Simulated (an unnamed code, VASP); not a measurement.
# Cross-check of NaF (60-degree jump of the V_K centre in NaF) between VASP and the unnamed code

Wanted: the spread between two codes on one cell, functional and k mesh. The unnamed-code run is a path of several images between two structures; VASP solves one of them, and the two are compared there.

Method: plane waves, with VASP 6.6.1 beside it; PBE, in the unnamed code.

## 1. The starting structure

The cell holds 64 atoms: 32 Na and 32 F. Its edges and angles: a = 9.402 Å, b = 9.402 Å, c = 9.402 Å, α = 90.0°, β = 90.0°, γ = 90.0°. It derives from NaF (NaF (Fm-3m)). Nearest the centre at fractional (0.250, 0.375, 0.375): F36 at 1.66 Å, F47 at 1.66 Å, Na8 at 1.66 Å, Na11 at 1.66 Å, Na13 at 2.88 Å, Na29 at 2.88 Å, Na2 at 2.88 Å, Na18 at 2.88 Å. The cell carries charge +1.0.

## 2. The unnamed code: path of images, PBE

The unnamed code runs on its default PAW (the set named soft_2) files.

With cell and atoms fixed, the geometry can't cause a difference; cores, projectors, grids and the points listed under the comparison can.

Input file input.yaml:

```yaml
crystal:
  lattice:
    - [9.40213931, 0.0, 0.0]
    - [0.0, 9.40213931, 0.0]
    - [0.0, 0.0, 9.40213931]
  atoms:
    - { symbol: Na, position: [-1.5572e-05, 0.000183184, 0.000183184] }
    - { symbol: Na, position: [0.000124099, 0.250270205, 0.250270205] }
    - { symbol: Na, position: [0.25, 0.000330772, 0.250163463] }
    - { symbol: Na, position: [0.25, 0.250163463, 0.000330772] }
    - { symbol: F, position: [8.4175e-05, 0.00014873, 0.250084403] }
    - { symbol: F, position: [8.4175e-05, 0.250084403, 0.00014873] }
    - { symbol: F, position: [0.25, 0.00022515, 0.00022515] }
    - { symbol: F, position: [0.25, 0.250522745, 0.250522745] }
    - { symbol: Na, position: [0.000104772, -0.000117864, 0.500073585] }
    - { symbol: Na, position: [0.000104772, 0.249926415, 0.750117864] }
    - { symbol: Na, position: [0.25, -5.5761e-05, 0.750055761] }
    - { symbol: Na, position: [0.25, 0.250107513, 0.499892487] }
    - { symbol: F, position: [5.6914e-05, -0.000196537, 0.750196537] }
    - { symbol: F, position: [-0.00019901, 0.249815645, 0.500184355] }
    - { symbol: F, position: [0.25, -0.000118903, 0.500032779] }
    - { symbol: F, position: [0.25, 0.249967221, 0.750118903] }
    - { symbol: Na, position: [0.000104772, 0.500073585, -0.000117864] }
    - { symbol: Na, position: [0.000104772, 0.750117864, 0.249926415] }
    - { symbol: Na, position: [0.25, 0.499892487, 0.250107513] }
    - { symbol: Na, position: [0.25, 0.750055761, -5.5761e-05] }
    - { symbol: F, position: [-0.00019901, 0.500184355, 0.249815645] }
    - { symbol: F, position: [5.6914e-05, 0.750196537, -0.000196537] }
    - { symbol: F, position: [0.25, 0.500032779, -0.000118903] }
    - { symbol: F, position: [0.25, 0.750118903, 0.249967221] }
    - { symbol: Na, position: [0.000124099, 0.499729795, 0.499729795] }
    - { symbol: Na, position: [-1.5572e-05, 0.749816816, 0.749816816] }
    - { symbol: Na, position: [0.25, 0.499836537, 0.749669228] }
    - { symbol: Na, position: [0.25, 0.749669228, 0.499836537] }
    - { symbol: F, position: [8.4175e-05, 0.499915597, 0.74985127] }
    - { symbol: F, position: [8.4175e-05, 0.74985127, 0.499915597] }
    - { symbol: F, position: [0.25, 0.499477255, 0.499477255] }
    - { symbol: F, position: [0.25, 0.74977485, 0.74977485] }
    - { symbol: Na, position: [0.500015572, 0.000183184, 0.000183184] }
    - { symbol: Na, position: [0.499875901, 0.250270205, 0.250270205] }
    - { symbol: Na, position: [0.75, 0.000203177, 0.250095705] }
    - { symbol: Na, position: [0.75, 0.250095705, 0.000203177] }
    - { symbol: F, position: [0.499915825, 0.00014873, 0.250084403] }
    - { symbol: F, position: [0.499915825, 0.250084403, 0.00014873] }
    - { symbol: F, position: [0.75, 7.8033e-05, 7.8033e-05] }
    - { symbol: F, position: [0.75, 0.250119596, 0.250119596] }
    - { symbol: Na, position: [0.499895228, -0.000117864, 0.500073585] }
    - { symbol: Na, position: [0.499895228, 0.249926415, 0.750117864] }
    - { symbol: Na, position: [0.75, -9.903e-06, 0.750009903] }
    - { symbol: Na, position: [0.75, 0.249890369, 0.500109631] }
    - { symbol: F, position: [0.499943086, -0.000196537, 0.750196537] }
    - { symbol: F, position: [0.50019901, 0.249815645, 0.500184355] }
    - { symbol: F, position: [0.75, -0.000213967, 0.500043296] }
    - { symbol: F, position: [0.75, 0.249956704, 0.750213967] }
    - { symbol: Na, position: [0.499895228, 0.500073585, -0.000117864] }
    - { symbol: Na, position: [0.499895228, 0.750117864, 0.249926415] }
    - { symbol: Na, position: [0.75, 0.500109631, 0.249890369] }
    - { symbol: Na, position: [0.75, 0.750009903, -9.903e-06] }
    - { symbol: F, position: [0.50019901, 0.500184355, 0.249815645] }
    - { symbol: F, position: [0.499943086, 0.750196537, -0.000196537] }
    - { symbol: F, position: [0.75, 0.500043296, -0.000213967] }
    - { symbol: F, position: [0.75, 0.750213967, 0.249956704] }
    - { symbol: Na, position: [0.499875901, 0.499729795, 0.499729795] }
    - { symbol: Na, position: [0.500015572, 0.749816816, 0.749816816] }
    - { symbol: Na, position: [0.75, 0.499904295, 0.749796823] }
    - { symbol: Na, position: [0.75, 0.749796823, 0.499904295] }
    - { symbol: F, position: [0.499915825, 0.499915597, 0.74985127] }
    - { symbol: F, position: [0.499915825, 0.74985127, 0.499915597] }
    - { symbol: F, position: [0.75, 0.499880404, 0.499880404] }
    - { symbol: F, position: [0.75, 0.749921967, 0.749921967] }
total_charge: 1
basis:
  ecutwfc: 420
  xc_grid: 2
hamiltonian:
  xc: pbe
kpoints:
  mp_grid: { grid: [1, 1, 1] }
magnetization:
  spin_polarized: true
  initial_magnetization: 1
  spin_locking: { lock_magnetization: hard }
scf:
  occupations: { method: fermi_dirac, width: 0.01 }
  max_iter: 120
output:
  forces: true
neb:
  images: 3
  f_tol: 0.04
  climbing: true
  initial_path: idpp
  max_iterations: 45
  order_check: false
  final_atoms:
    - { symbol: Na, position: [4.8504e-05, 0.00018729, 3.7476e-05] }
    - { symbol: Na, position: [0.000228071, 0.250249781, 0.250150372] }
    - { symbol: Na, position: [0.250030506, -0.000135289, 0.250147895] }
    - { symbol: Na, position: [0.250059497, 0.249874605, 3.7476e-05] }
    - { symbol: F, position: [3.8765e-05, 0.000123969, 0.250127376] }
    - { symbol: F, position: [7.4121e-05, 0.250095831, 3.7476e-05] }
    - { symbol: F, position: [0.249997984, -0.000237098, 3.7476e-05] }
    - { symbol: F, position: [0.250138687, 0.249795415, 0.249844227] }
    - { symbol: Na, position: [0.000126912, 0.000306937, 0.500037476] }
    - { symbol: Na, position: [0.000228071, 0.250249781, 0.749924581] }
    - { symbol: Na, position: [0.250030506, -0.000135289, 0.749927058] }
    - { symbol: Na, position: [0.249840234, 0.250093867, 0.500037476] }
    - { symbol: F, position: [3.8765e-05, 0.000123969, 0.749947577] }
    - { symbol: F, position: [0.000478996, 0.250500706, 0.500037476] }
    - { symbol: F, position: [0.249986705, -0.00013692, 0.500037476] }
    - { symbol: F, position: [0.250138687, 0.249795415, 0.750230726] }
    - { symbol: Na, position: [-0.000147105, 0.500081207, 3.7476e-05] }
    - { symbol: Na, position: [-0.000118115, 0.750091101, 0.250147895] }
    - { symbol: Na, position: [0.249684321, 0.49970603, 0.250150372] }
    - { symbol: Na, position: [0.249863888, 0.749768522, 3.7476e-05] }
    - { symbol: F, position: [-0.000226295, 0.500160397, 0.249844227] }
    - { symbol: F, position: [-8.5592e-05, 0.75019291, 3.7476e-05] }
    - { symbol: F, position: [0.249838271, 0.499859981, 3.7476e-05] }
    - { symbol: F, position: [0.249873627, 0.749831843, 0.250127376] }
    - { symbol: Na, position: [7.2158e-05, 0.499861944, 0.500037476] }
    - { symbol: Na, position: [-0.000118115, 0.750091101, 0.749927058] }
    - { symbol: Na, position: [0.249684321, 0.49970603, 0.749924581] }
    - { symbol: Na, position: [0.24978548, 0.749648874, 0.500037476] }
    - { symbol: F, position: [-0.000226295, 0.500160397, 0.750230726] }
    - { symbol: F, position: [-7.4313e-05, 0.750092731, 0.500037476] }
    - { symbol: F, position: [0.249433395, 0.499455105, 0.500037476] }
    - { symbol: F, position: [0.249873627, 0.749831843, 0.749947577] }
    - { symbol: Na, position: [0.499966053, -3.1951e-05, 3.7476e-05] }
    - { symbol: Na, position: [0.500069391, 0.249903595, 0.250147895] }
    - { symbol: Na, position: [0.750135189, 0.000156899, 0.250011765] }
    - { symbol: Na, position: [0.75016558, 0.250070213, 3.7476e-05] }
    - { symbol: F, position: [0.500153067, -0.000218966, 0.250100645] }
    - { symbol: F, position: [0.5001712, 0.249936117, 3.7476e-05] }
    - { symbol: F, position: [0.750032612, 5.4322e-05, 3.7476e-05] }
    - { symbol: F, position: [0.750102259, 0.250060475, 0.250127376] }
    - { symbol: Na, position: [0.500000766, -6.6665e-05, 0.500037476] }
    - { symbol: Na, position: [0.500069391, 0.249903595, 0.749927058] }
    - { symbol: Na, position: [0.750135189, 0.000156899, 0.750063188] }
    - { symbol: Na, position: [0.750285227, 0.250148622, 0.500037476] }
    - { symbol: F, position: [0.500153067, -0.000218966, 0.749974307] }
    - { symbol: F, position: [0.500071021, 0.249947396, 0.500037476] }
    - { symbol: F, position: [0.750180386, 0.000202096, 0.500037476] }
    - { symbol: F, position: [0.750102259, 0.250060475, 0.749947577] }
    - { symbol: Na, position: [0.499746812, 0.499885598, 3.7476e-05] }
    - { symbol: Na, position: [0.499777203, 0.749798913, 0.250011765] }
    - { symbol: Na, position: [0.749843001, 0.500052216, 0.250147895] }
    - { symbol: Na, position: [0.749946339, 0.749987763, 3.7476e-05] }
    - { symbol: F, position: [0.499810133, 0.499895337, 0.250127376] }
    - { symbol: F, position: [0.499879779, 0.749901489, 3.7476e-05] }
    - { symbol: F, position: [0.749741192, 0.500019694, 3.7476e-05] }
    - { symbol: F, position: [0.749759325, 0.750174777, 0.250100645] }
    - { symbol: Na, position: [0.499627165, 0.49980719, 0.500037476] }
    - { symbol: Na, position: [0.499777203, 0.749798913, 0.750063188] }
    - { symbol: Na, position: [0.749843001, 0.500052216, 0.749927058] }
    - { symbol: Na, position: [0.749911625, 0.750022476, 0.500037476] }
    - { symbol: F, position: [0.499810133, 0.499895337, 0.749947577] }
    - { symbol: F, position: [0.499732006, 0.749753715, 0.500037476] }
    - { symbol: F, position: [0.74984137, 0.500008415, 0.500037476] }
    - { symbol: F, position: [0.749759325, 0.750174777, 0.749974307] }
```

On the command line:

```bash
dft run input.yaml --threads 4 --pin off --max-ram 14131MiB --backend cpu --events-out ev --progress --plain --runs-dir out
```

Numbers of over 12 decimals in the logs are rounded to 6 here.

Output:

```text
Warning: neb: disabling space-group detection — the band's intermediate images generally break the endpoint symmetry, so no spatial operation reduces the k-mesh or symmetrises the density, except that a semilocal band can use its path's symmetry ahead of convergence; time reversal is kept, so that k and −k are solved as one point where they differ and the mesh holds both, and exact exchange and, on two spinor compone [...]
Engine: dft, aarch64-unknown-linux-gnu
Pseudopotentials: kind: paw
Pseudopotential: Na, paw, valence charge 9, recommended cutoff 420 eV (normal), Na.paw
Pseudopotential: F, paw, valence charge 7, recommended cutoff 420 eV (normal), F.paw
Functional definition: PBE
  parameter kappa = 0.804
  parameter beta = 0.066725
  exchange = pbe_x(kappa = kappa, mu = beta*pi^2/3)
  correlation = pbe_c(beta = beta)
parallel-image band execution: 3 concurrent image workers
NEB image 0
Crystal: 64 atoms, lattice volume = 831.151 Å³
Basis set: ecut = 420 eV, 16279 PW (Γ), exchange–correlation on 128×128×128 points (8 copies of the dense FFT grid, shifted against one another)
Bands: 320, of which v1, the nominal top of the filled ones, is band 256 counted from 1 (255 counted from 0)
Symmetry: 1 space group operations
k-points: 1
Non-local potential: Na, projectors of the file, l = 0: 3, l = 1: 2, l = 2: 1
Non-local potential: F, projectors of the file, l = 0: 2, l = 1: 2, l = 2: 1
PAW form: soft (Blöchl's): semilocal exchange-correlation on the pseudo side does not see the compensation charge
PAW one-centre angular grid: Na, 110 points (default); XC on 64 Gauss nodes
PAW one-centre angular grid: F, 110 points (default); XC on 64 Gauss nodes
Initial density: superposition of atomic densities (chi_scale 0.1, normalization cell, long waves kept (reshape's long-wave potential 0.00 eV rms))
Starting moments: Σ|m| = 1 μB on 64 of 64 sites
Initial wavefunctions: pseudopotential atomic-orbital guess
Functional: x = pbe(κ = 0.804, μ = 0.219515), c = pbe(β = 0.066725)
SCF iter   1: F=—  HF=-73602.951064 eV  |F-HF|=—  |Δ(HF+E_count)|=         —  Δρ=9.93e-2 (↑9.59e-2 ↓9.93e-2)  dr2=2.35e2  dr2_m=2.42e-2  M=1.000 μB ∫|m|=1.034 μB  β_m=0.30  ethr=3.10e-3  ⟨swp⟩=6.0  Hψ=2288  notcnv=0
preconditioner: auto → Resta (q_TF=auto, 2.516 Å⁻¹)  ε∞=3.0  [insulator: Δε(μ)=2.894 eV  Ē_g=14.528 eV  σ=0.010 eV  W_gap=0.67  n_scr=250 (ndim 8)  ℏωp=20.6 eV  f_vac=0.000  D(μ)=66.67/eV (n_scr^D=750)  ε∞_Penn≈3.0]
spin=Collinear: Resta preconditioning applied to the charge; magnetization (m = ρ↑ − ρ↓) channel mixes plain (no charge-response kernel on spin).
SCF iter   2: F=—  HF=-73538.446540 eV  |F-HF|=—  |Δ(HF+E_count)|=    6.45e1  Δρ=4.12e-2 (↑3.88e-2 ↓4.12e-2)  dr2=4.68e1  dr2_m=1.41e-2  M=1.000 μB ∫|m|=1.038 μB  β_m=0.39  ethr=3.10e-3  ⟨swp⟩=3.0  Hψ=1274  notcnv=0  defer=114
SCF iter   3: F=—  HF=-73521.784029 eV  |F-HF|=—  |Δ(HF+E_count)|=    1.67e1  Δρ=1.65e-2 (↑1.59e-2 ↓1.65e-2)  dr2=9.21e0  dr2_m=4.09e-3  M=1.000 μB ∫|m|=1.045 μB  β_m=0.59  ethr=3.10e-3  ⟨swp⟩=2.0  Hψ=1050  notcnv=0  defer=114
SCF iter   4: F=—  HF=-73518.332779 eV  |F-HF|=—  |Δ(HF+E_count)|=    3.45e0  Δρ=4.31e-3 (↑4.31e-3 ↓4.21e-3)  dr2=5.46e-1  dr2_m=2.04e-4  M=1.000 μB ∫|m|=1.052 μB  β_m=0.68  ethr=1.80e-3  ⟨swp⟩=2.0  Hψ=1053  notcnv=0  defer=114
SCF iter   5: F=—  HF=-73518.378829 eV  |F-HF|=—  |Δ(HF+E_count)|=   4.61e-2  Δρ=1.54e-3 (↑1.12e-3 ↓1.54e-3)  dr2=4.66e-2  dr2_m=1.22e-3  M=1.000 μB ∫|m|=1.055 μB  β_m=0.84  ethr=1.07e-4  ⟨swp⟩=2.0  Hψ=732  notcnv=0  defer=114
SCF iter   6: F=—  HF=-73518.440948 eV  |F-HF|=—  |Δ(HF+E_count)|=   6.21e-2  Δρ=3.76e-3 (↑1.20e-3 ↓3.76e-3)  dr2=2.18e-1  dr2_m=1.42e-2  M=1.000 μB ∫|m|=1.063 μB  β_m=0.84  ethr=9.12e-6  ⟨swp⟩=3.5  Hψ=1001  notcnv=0  defer=114
SCF iter   7: F=—  HF=-73518.418817 eV  |F-HF|=—  |Δ(HF+E_count)|=   2.21e-2  Δρ=5.81e-4 (↑1.75e-4 ↓5.81e-4)  dr2=4.27e-3  dr2_m=3.83e-4  M=1.000 μB ∫|m|=1.053 μB  β_m=0.70  ethr=9.12e-6  ⟨swp⟩=3.0  Hψ=992  notcnv=0  defer=114
SCF iter   8: F=—  HF=-73518.418337 eV  |F-HF|=—  |Δ(HF+E_count)|=   4.80e-4  Δρ=1.57e-4 (↑1.30e-4 ↓1.57e-4)  dr2=3.34e-4  dr2_m=2.00e-5  M=1.000 μB ∫|m|=1.053 μB  β_m=0.73  ethr=8.36e-7  ⟨swp⟩=2.0  Hψ=748  notcnv=0  defer=114
SCF iter   9: F=—  HF=-73518.418711 eV  |F-HF|=—  |Δ(HF+E_count)|=   3.74e-4  Δρ=9.96e-5 (↑4.45e-5 ↓9.96e-5)  dr2=1.60e-4  dr2_m=9.81e-6  M=1.000 μB ∫|m|=1.053 μB  β_m=0.75  ethr=6.53e-8  ⟨swp⟩=2.0  Hψ=929  notcnv=0  defer=114
[...]
this run last wrote the band of iteration 1 to <dir>
--- NEB band (5 images, 1 band iterations, 70 SCF iterations, 24 more in tests of the images' electronic states and relaxations of end points) ---
  forward barrier  = -0.000077 eV
  backward barrier = -0.000080 eV
  lagrangian_above_aufbau_ev (what the smearing adds, to first order; not taken off the barriers): saddle image -0.019090 eV, end points -0.019087 and -0.019087 eV
  climbing image's point = of an order that was not read
  energies are F+E_penalty+E_count in eV, relative to image 0
  image     s (Å)  Δ vs image 0  max|band force component| (eV/Å)     M (μB)  M_abs (μB)
      0    0.0000      0.000000                                 —    +1.0000      1.0527
      1    0.0075     -0.000083                          1.167e-2    +1.0000      1.0527
      2    0.0145     -0.000101                          1.203e-2    +1.0000      1.0527
  *   3    0.0214     -0.000077                          1.220e-2    +1.0000      1.0527
      4    0.0289      0.000003                                 —    +1.0000      1.0527
  climbing-image geometry (image 3):
  cell:  # Å, volume = 831.1512 Å³
    - [9.40213931, 0.0, 0.0]
    - [0.0, 9.40213931, 0.0]
    - [0.0, 0.0, 9.40213931]
  atoms:
    - { symbol: Na, position: [3.018351902126511e-5, 0.000187564, 6.987972276002318e-5] }
    - { symbol: Na, position: [0.000199777, 0.250256, 0.250176] }
    - { symbol: Na, position: [0.250021, -1.747344141095433e-5, 0.250148] }
    - { symbol: Na, position: [0.250042, 0.249948, 0.000106777] }
    - { symbol: F, position: [4.7816019021280486e-5, 0.00013146, 0.250113] }
    - { symbol: F, position: [7.433301902125402e-5, 0.250094, 6.126622276001298e-5] }
    - { symbol: F, position: [0.249996, -0.000120236, 8.037122276001785e-5] }
    - { symbol: F, position: [0.250102, 0.249979, 0.250010] }
    - { symbol: Na, position: [0.000119076, 0.000202037, 0.500042] }
    - { symbol: Na, position: [0.000194945, 0.250170, 0.749969] }
    - { symbol: Na, position: [0.250021, -0.000114107, 0.749955] }
    - { symbol: Na, position: [0.249878, 0.250099, 0.499997] }
    - { symbol: F, position: [4.100076902129415e-5, 4.5142808589018396e-5, 0.750006] }
    - { symbol: F, position: [0.000454488, 0.250248, 0.500328] }
    - { symbol: F, position: [0.249988, -0.000131115, 0.500032] }
    - { symbol: F, position: [0.250102, 0.249840, 0.750199] }
    - { symbol: Na, position: [-8.643723097875487e-5, 0.500081, -5.382277239989139e-6] }
    - { symbol: Na, position: [-6.469473097874506e-5, 0.750099, 0.250089] }
    - { symbol: Na, position: [0.249761, 0.499754, 0.250136] }
    - { symbol: Na, position: [0.249896, 0.749842, 1.0143472760006894e-5] }
    - { symbol: F, position: [-0.000221775, 0.500168, 0.249833] }
    - { symbol: F, position: [-5.226698097874623e-5, 0.750195, -2.5050527239967254e-5] }
    - { symbol: F, position: [0.249876, 0.499904, -5.642027239979524e-6] }
    - { symbol: F, position: [0.249903, 0.749905, 0.250083] }
    - { symbol: Na, position: [8.284176902128764e-5, 0.499830, 0.499957] }
    - { symbol: Na, position: [-9.478073097874404e-5, 0.750024, 0.749895] }
    - { symbol: Na, position: [0.249761, 0.499740, 0.749857] }
    - { symbol: Na, position: [0.249837, 0.749655, 0.499983] }
    - { symbol: F, position: [-0.000150979, 0.500100, 0.750132] }
    - { symbol: F, position: [-3.699248097874744e-5, 0.750034, 0.500003] }
    - { symbol: F, position: [0.249573, 0.499462, 0.499893] }
    - { symbol: F, position: [0.249903, 0.749819, 0.749900] }
    - { symbol: Na, position: [0.499976, 2.313305858904649e-5, 6.987972276002318e-5] }
    - { symbol: Na, position: [0.500019, 0.249997, 0.250174] }
    - { symbol: Na, position: [0.750099, 0.000169769, 0.250029] }
    - { symbol: Na, position: [0.750122, 0.250078, 7.487797276000912e-5] }
    - { symbol: F, position: [0.500091, -0.000125742, 0.250093] }
    - { symbol: F, position: [0.500105, 0.249974, 6.126622276001298e-5] }
    - { symbol: F, position: [0.750022, 6.15500585890503e-5, 4.359197276004797e-5] }
    - { symbol: F, position: [0.750074, 0.250077, 0.250121] }
    - { symbol: Na, position: [0.499972, -7.816444141092236e-5, 0.500042] }
    - { symbol: Na, position: [0.500024, 0.249911, 0.749971] }
    - { symbol: Na, position: [0.750099, 0.000116499, 0.750046] }
    - { symbol: Na, position: [0.750212, 0.250085, 0.500051] }
    - { symbol: F, position: [0.500098, -0.000212058, 0.750026] }
    - { symbol: F, position: [0.500101, 0.249916, 0.500070] }
    - { symbol: F, position: [0.750133, 9.938055858905519e-5, 0.500035] }
    - { symbol: F, position: [0.750074, 0.250036, 0.750010] }
    - { symbol: Na, position: [0.499782, 0.499934, -5.382277239989139e-6] }
    - { symbol: Na, position: [0.499804, 0.749880, 0.249986] }
    - { symbol: Na, position: [0.749880, 0.500068, 0.250079] }
    - { symbol: Na, position: [0.749957, 0.749995, 2.1607972760013607e-5] }
    - { symbol: F, position: [0.499905, 0.499969, 0.250045] }
    - { symbol: F, position: [0.499893, 0.749977, -2.5050527239967254e-5] }
    - { symbol: F, position: [0.749804, 0.500027, -2.9408027239973064e-5] }
    - { symbol: F, position: [0.749817, 0.750186, 0.250061] }
    - { symbol: Na, position: [0.499687, 0.499789, 0.499957] }
    - { symbol: Na, position: [0.499834, 0.749805, 0.749998] }
    - { symbol: Na, position: [0.749880, 0.500017, 0.749890] }
    - { symbol: Na, position: [0.749931, 0.749967, 0.500000] }
    - { symbol: F, position: [0.499834, 0.499902, 0.749919] }
    - { symbol: F, position: [0.499776, 0.749779, 0.500003] }
    - { symbol: F, position: [0.749879, 0.499978, 0.499994] }
    - { symbol: F, position: [0.749817, 0.750113, 0.749957] }
```

Elapsed: 3.3 min, on 4 threads of Arm Neoverse V1, shared host; peak memory 4.1 GiB.

The column dr2 measures how far the density is from self-consistency, as an energy; F and HF (Harris–Foulkes) agree once it is small.

(Continued in part 2 of 2.)

[Lines on the potential files, build, host, timing and source positions are cut from VASP's logs without a mark.]

[Logs are printed without paths, hosts, clocks, repeated set-up lines and the standing remarks that a program may print on its own settings, such as how far it seeks lower states.]

[Hosts, paths, dates, database ids (printed as entryN), source tags and the programs' standing remarks are cut or masked in the printed files.]

[VASP runs that did not converge can be left out without a line of their own.]
